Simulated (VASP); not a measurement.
# LiC6 (P6/mmm) in VASP: further runs, part 2 of 2

VASP 6.6.1. The steps go on from the part before.

### Step 3. Single point, r2SCAN

This run uses another cell than the first one, of 8.45 Å³/atom.

POSCAR

```
LiC6
1.0
    4.3061316696      0.0000000000      0.0000000000
   -2.1530658348      3.7292194179      0.0000000000
    0.0000000000      0.0000000000      3.6812661614
Li C
1 6
Direct
    0.0000000000      0.0000000000      0.0000000000
    0.0000000000      0.3335961552      0.5000000000
    0.6664038448      0.6664038448      0.5000000000
    0.3335961552      0.0000000000      0.5000000000
    0.0000000000      0.6664038448      0.5000000000
    0.3335961552      0.3335961552      0.5000000000
    0.6664038448      0.0000000000      0.5000000000
```

INCAR.step1

```
  ALGO = Normal
  EDIFF = 1E-4
  ENCUT = 520
  GGA = PE
  ISMEAR = 0
  LASPH = T
  LCHARG = F
  LREAL = F
  LWAVE = T
  NBANDS = 22
  NELM = 80
  PREC = Accurate
  SIGMA = 0.1
```

INCAR.step2

```
  ALGO = Normal
  EDIFF = 1E-7
  ENCUT = 520
  ISIF = 2
  ISMEAR = 0
  ISTART = 1
  LASPH = T
  LCHARG = T
  LELF = T
  LMIXTAU = T
  LREAL = F
  LVHAR = T
  LWAVE = F
  METAGGA = R2SCAN
  NBANDS = 22
  NELM = 80
  PREC = Accurate
  SIGMA = 0.1
```

KPOINTS

```
k-points
0
Gamma
  12 12 10
```

Potentials or basis: VASP PAW PBE potentials, release 64 (Li_sv, C).

Run with:

```sh
cat potpaw_PBE.64/Li_sv/POTCAR potpaw_PBE.64/C/POTCAR > POTCAR
cp INCAR.step1 INCAR
mpirun -np 1 vasp_std > vasp.out
cp INCAR.step2 INCAR
mpirun -np 1 vasp_std > vasp.out
```

OUTCAR:

```text
EDIFF = 1E-7
   ENCUT = 520
   ISIF = 2
   ISMEAR = 0
   ISTART = 1
   LASPH = T
   LREAL = F
   METAGGA = R2SCAN
   NELM = 80
   PREC = Accurate

 ion  position               nearest neighbor table
   1  0.000  0.000  0.000-   2 2.33   3 2.33   5 2.33   6 2.33   2 2.33   3 2.33   5 2.33   6 2.33
                             4 2.33   4 2.33   7 2.33   7 2.33
   2  0.000  0.334  0.500-   5 1.43   7 1.44   6 1.44   1 2.33   1 2.33
   3  0.666  0.666  0.500-   6 1.43   7 1.44   5 1.44   1 2.33   1 2.33
   4  0.334  0.000  0.500-   7 1.43   6 1.44   5 1.44   1 2.33   1 2.33
   5  0.000  0.666  0.500-   2 1.43   4 1.44   3 1.44   1 2.33   1 2.33
   6  0.334  0.334  0.500-   3 1.43   4 1.44   2 1.44   1 2.33   1 2.33
   7  0.666  0.000  0.500-   4 1.43   3 1.44   2 1.44   1 2.33   1 2.33

  LATTYP: Found a hexagonal cell.
 ALAT       =     4.3061316696
 C/A-ratio  =     0.8548893633

  Lattice vectors:

 A1 = (   4.3061316696,   0.0000000000,   0.0000000000)
 A2 = (  -2.1530658348,   3.7292194179,   0.0000000000)
 A3 = (   0.0000000000,   0.0000000000,   3.6812661614)

Analysis of symmetry for initial positions (statically):
=====================================================================
 Subroutine PRICEL returns:
 Original cell was already a primitive cell.

 Routine SETGRP: Setting up the symmetry group for a
 hexagonal supercell.

 Subroutine GETGRP returns: Found 24 space group operations
 (whereof 24 operations were pure point group operations)
 out of a pool of 24 trial point group operations.

The static configuration has the point symmetry D_6h.

Analysis of symmetry for dynamics (positions and initial velocities):
=====================================================================
 Subroutine PRICEL returns:
 Original cell was already a primitive cell.

 Routine SETGRP: Setting up the symmetry group for a
 hexagonal supercell.

 Subroutine GETGRP returns: Found 24 space group operations
 (whereof 24 operations were pure point group operations)
 out of a pool of 24 trial point group operations.

The dynamic configuration has the point symmetry D_6h.

 Subroutine INISYM returns: Found 24 space group operations
 (whereof 24 operations are pure point group operations),
 and found     1 'primitive' translations

----------------------------------------------------------------------------------------

                                     Primitive cell

  volume of cell :      59.1156

  direct lattice vectors                    reciprocal lattice vectors
     4.306131670  0.000000000  0.000000000     0.232226991  0.134076316  0.000000000
    -2.153065835  3.729219418  0.000000000     0.000000000  0.268152631  0.000000000
     0.000000000  0.000000000  3.681266161     0.000000000  0.000000000  0.271645667

  length of vectors
     4.306131670  4.306131670  3.681266161     0.268152631  0.268152631  0.271645667

  position of ions in fractional coordinates (direct lattice)
     0.000000000  0.000000000  0.000000000
     1.000000000  0.333596155  0.500000000
     0.666403845  0.666403845  0.500000000
     0.333596155  0.000000000  0.500000000
     1.000000000  0.666403845  0.500000000
     0.333596155  0.333596155  0.500000000
[... 32 lines left out ...]

 Subroutine IBZKPT returns following result:
 ===========================================

 Found    114 irreducible k-points:

 Following reciprocal coordinates:
            Coordinates               Weight
  0.000000  0.000000  0.000000      1.000000
  0.083333  0.000000  0.000000      6.000000
  0.166667  0.000000  0.000000      6.000000
  0.250000  0.000000  0.000000      6.000000
  0.333333  0.000000  0.000000      6.000000
  0.416667  0.000000  0.000000      6.000000
[... 16 lines left out ...]
  0.250000  0.000000  0.100000     12.000000
  0.333333  0.000000  0.100000     12.000000
 [... further k-points ...]
   k-points           NKPTS =    114   k-points in BZ     NKDIM =    114   number of bands    NBANDS=     22
   number of dos      NEDOS =    301   number of ions     NIONS =      7
   total plane-waves  NPLWV =  28672
   dimension x,y,z NGX =    32 NGY =   32 NGZ =   28
   dimension x,y,z NGXF=    64 NGYF=   64 NGZF=   56
   ions per type =               1   6
   NGX,Y,Z   is equivalent  to a cutoff of  12.35, 12.35, 12.64 a.u.
   NGXF,Y,Z  is equivalent  to a cutoff of  24.71, 24.71, 25.29 a.u.
 SYSTEM =  unknown system
   PREC   = accura    normal or accurate (medium, high low for compatibility)
   ISTART =      1    job   : 0-new  1-cont  2-samecut
   ICHARG =      0    charge: 1-file 2-atom 10-const
   ISPIN  =      1    spin polarized calculation?
   LNONCOLLINEAR =      F non collinear calculations
   LSORBIT =      F    spin-orbit coupling
   LASPH  =      T    aspherical Exc in radial PAW
   ENCUT  =  520.0 eV  38.22 Ry    6.18 a.u.   8.01  8.01  6.84*2*pi/ulx,y,z
   NELM   =     80;   NELMIN=  2; NELMDL=  0     # of ELM steps
   EDIFF  = 0.1E-06   stopping-criterion for ELM
   LREAL  =      F    real-space projection
   EDIFFG = 0.1E-05   stopping-criterion for IOM
   NSW    =      0    number of steps for IOM
   IBRION =     -1    ionic relax: 0-MD 1-quasi-New 2-CG
   NFREE  =      0    steps in history (QN), initial steepest desc. (CG)
   ISIF   =      2    stress and relaxation
   ISYM   =      2    0-nonsym 1-usesym 2-fastsym
   POTIM  = 0.5000    time-step for ionic-motion
   TEBEG  =    0.0;   TEEND  =   0.0 temperature during run
   PSTRESS=    0.0 pullay stress
   NELECT =      27.0000    total number of electrons
   NUPDOWN=      -1.0000    fix difference up-down
   EMIN   =  10.00;   EMAX   =-10.00  energy-range for DOS
   EFERMI =   0.00;   METHOD = LEGACY
   ISMEAR =     0;   SIGMA  =   0.10  broadening in eV -4-tet -1-fermi 0-gaus
   EFERMI_NEDOS =   21; number of points for ismear=-14 and -15
   IALGO  =     38    algorithm
   IMIX   =      4    mixing-type and parameters
     AMIX     =   0.40;   BMIX     =  1.00
     AMIX_MAG =   1.60;   BMIX_MAG =  1.00
  volume/ion in A,a.u.               =       8.45        56.99
  Fermi-wavevector in a.u.,A,eV,Ry     =   1.260749  2.382470 21.626294  1.589488
  Thomas-Fermi vector in A             =   2.394243
   LORBIT       =      0    0 simple, 1 ext, 2 COOP (PROOUT), +10 PAW based schemes
   METAGGA = R2SCAN    functional components
   LHFCALC =     F    Hartree Fock is set to
   AEXX    =    0.0000 exact exchange contribution
   IVDW    =     0    specifies the selected vdW correction
   LEPSILON=     F    determine dielectric tensor
   LRPA    =     F    only Hartree local field effects (RPA)
 non-spin polarized calculation
 Gauss-broadening in eV      SIGMA  =   0.10
  energy-cutoff  :      520.00
  volume of cell :       59.12
 maximum number of plane-waves:      1616
   NGX = 17   NGY = 17   NGZ = 13

 number of electron      27.0000004 magnetization

 Free energy of the ion-electron system (eV)
  ---------------------------------------------------
  ext. energy  EPLUGINS =         0.00000000
  ---------------------------------------------------
  free energy    TOTEN  =       -62.27928011 eV

  energy without entropy =      -62.27270542  energy(sigma->0) =      -62.27599277

 E-fermi :   6.4513     XC(G=0): -11.1031

 val. band max:        6.4360177643   @ k =   0.3333   0.0833   0.3000
 cond. band min:       6.4616404157   @ k =   0.4167   0.0000   0.2000
 fundamental gap:      0.0256226513
 Fermi energy:         6.4512521226

 k-point     1 :       0.0000    0.0000    0.0000
  band No.  band energies     occupation
      1     -42.9848      2.00000
      2     -15.6594      2.00000
      3      -8.6104      2.00000
      4      -8.6104      2.00000
      5      -8.2970      2.00000
      6      -8.2970      2.00000
[... 589 lines left out ...]
     21      14.2420      0.00000
     22      15.6461      0.00000

 [... further k-points ...]
[... 5 lines left out ...]
  --------------------------------------------------------------------------------------
  -------------------------------------------------------------------------------------
  Total        0.3250322      0.3250322     -0.0738004      0.0000000     -0.0000000      0.0000000
  in kB        8.8091613      8.8091613     -2.0001695      0.0000000     -0.0000000      0.0000000
  external PRESSURE =       5.2060510 kB  Pullay stress =       0.0000000 kB

 VOLUME and BASIS-vectors are now :
 -----------------------------------------------------------------------------
  energy-cutoff  :      520.00
  volume of cell :       59.12
      direct lattice vectors                 reciprocal lattice vectors
     4.306131670  0.000000000  0.000000000     0.232226991  0.134076316  0.000000000
    -2.153065835  3.729219418  0.000000000     0.000000000  0.268152631  0.000000000
     0.000000000  0.000000000  3.681266161     0.000000000  0.000000000  0.271645667

 POSITION                                       TOTAL-FORCE (eV/Angst)
 -----------------------------------------------------------------------------------
      0.00000      0.00000      0.00000         0.000000     -0.000000      0.000000
     -0.71825      1.24405      1.84063         0.003128     -0.005418      0.000000
      1.43481      2.48517      1.84063         0.003128      0.005418      0.000000
      1.43651      0.00000      1.84063        -0.006257     -0.000000      0.000000
     -1.43481      2.48517      1.84063        -0.003128      0.005418      0.000000
      0.71825      1.24405      1.84063        -0.003128     -0.005418      0.000000
      2.86962      0.00000      1.84063         0.006257     -0.000000      0.000000
 -----------------------------------------------------------------------------------
    total drift:                                0.000000     -0.000000     -0.000000

  FREE ENERGIE OF THE ION-ELECTRON SYSTEM (eV)
  ---------------------------------------------------
  free  energy   TOTEN  =       -62.2792801078 eV

  energy  without entropy=      -62.2727054242  energy(sigma->0) =      -62.27599277
```

Run time: 7.3 min. Hardware: 1 thread of Intel Xeon Platinum 8259CL at 2.50GHz (Skylake/Cascade Lake), shared host; peak memory 0.24 GiB.

What came out:

- Free energy: -62.2793 eV
- Largest force: 0.006 eV/Å
- Band gap on the k mesh: zero (an odd number of electrons rules out a gap without spin polarisation)

Forces in eV/Å, atoms in the order of the input:
```
Li   0.000  0.000  0.000
C    0.003 -0.005  0.000
C    0.003  0.005  0.000
C   -0.006  0.000  0.000
C   -0.003  0.005  0.000
C   -0.003 -0.005  0.000
C    0.006  0.000  0.000
```

Caveat: the cutoff is under 1.25 times the usual one of these potentials, so pressure, stress and relaxed cells hold a basis-set (Pulay) error; the PAW data sets were made with another functional, which shifts forces and pressure a little; an odd number of electrons without spin polarisation forces a metal; a magnetic or distorted state may lie lower.

The gap in the log of VASP goes by the Fermi energy; the results here count the filled bands.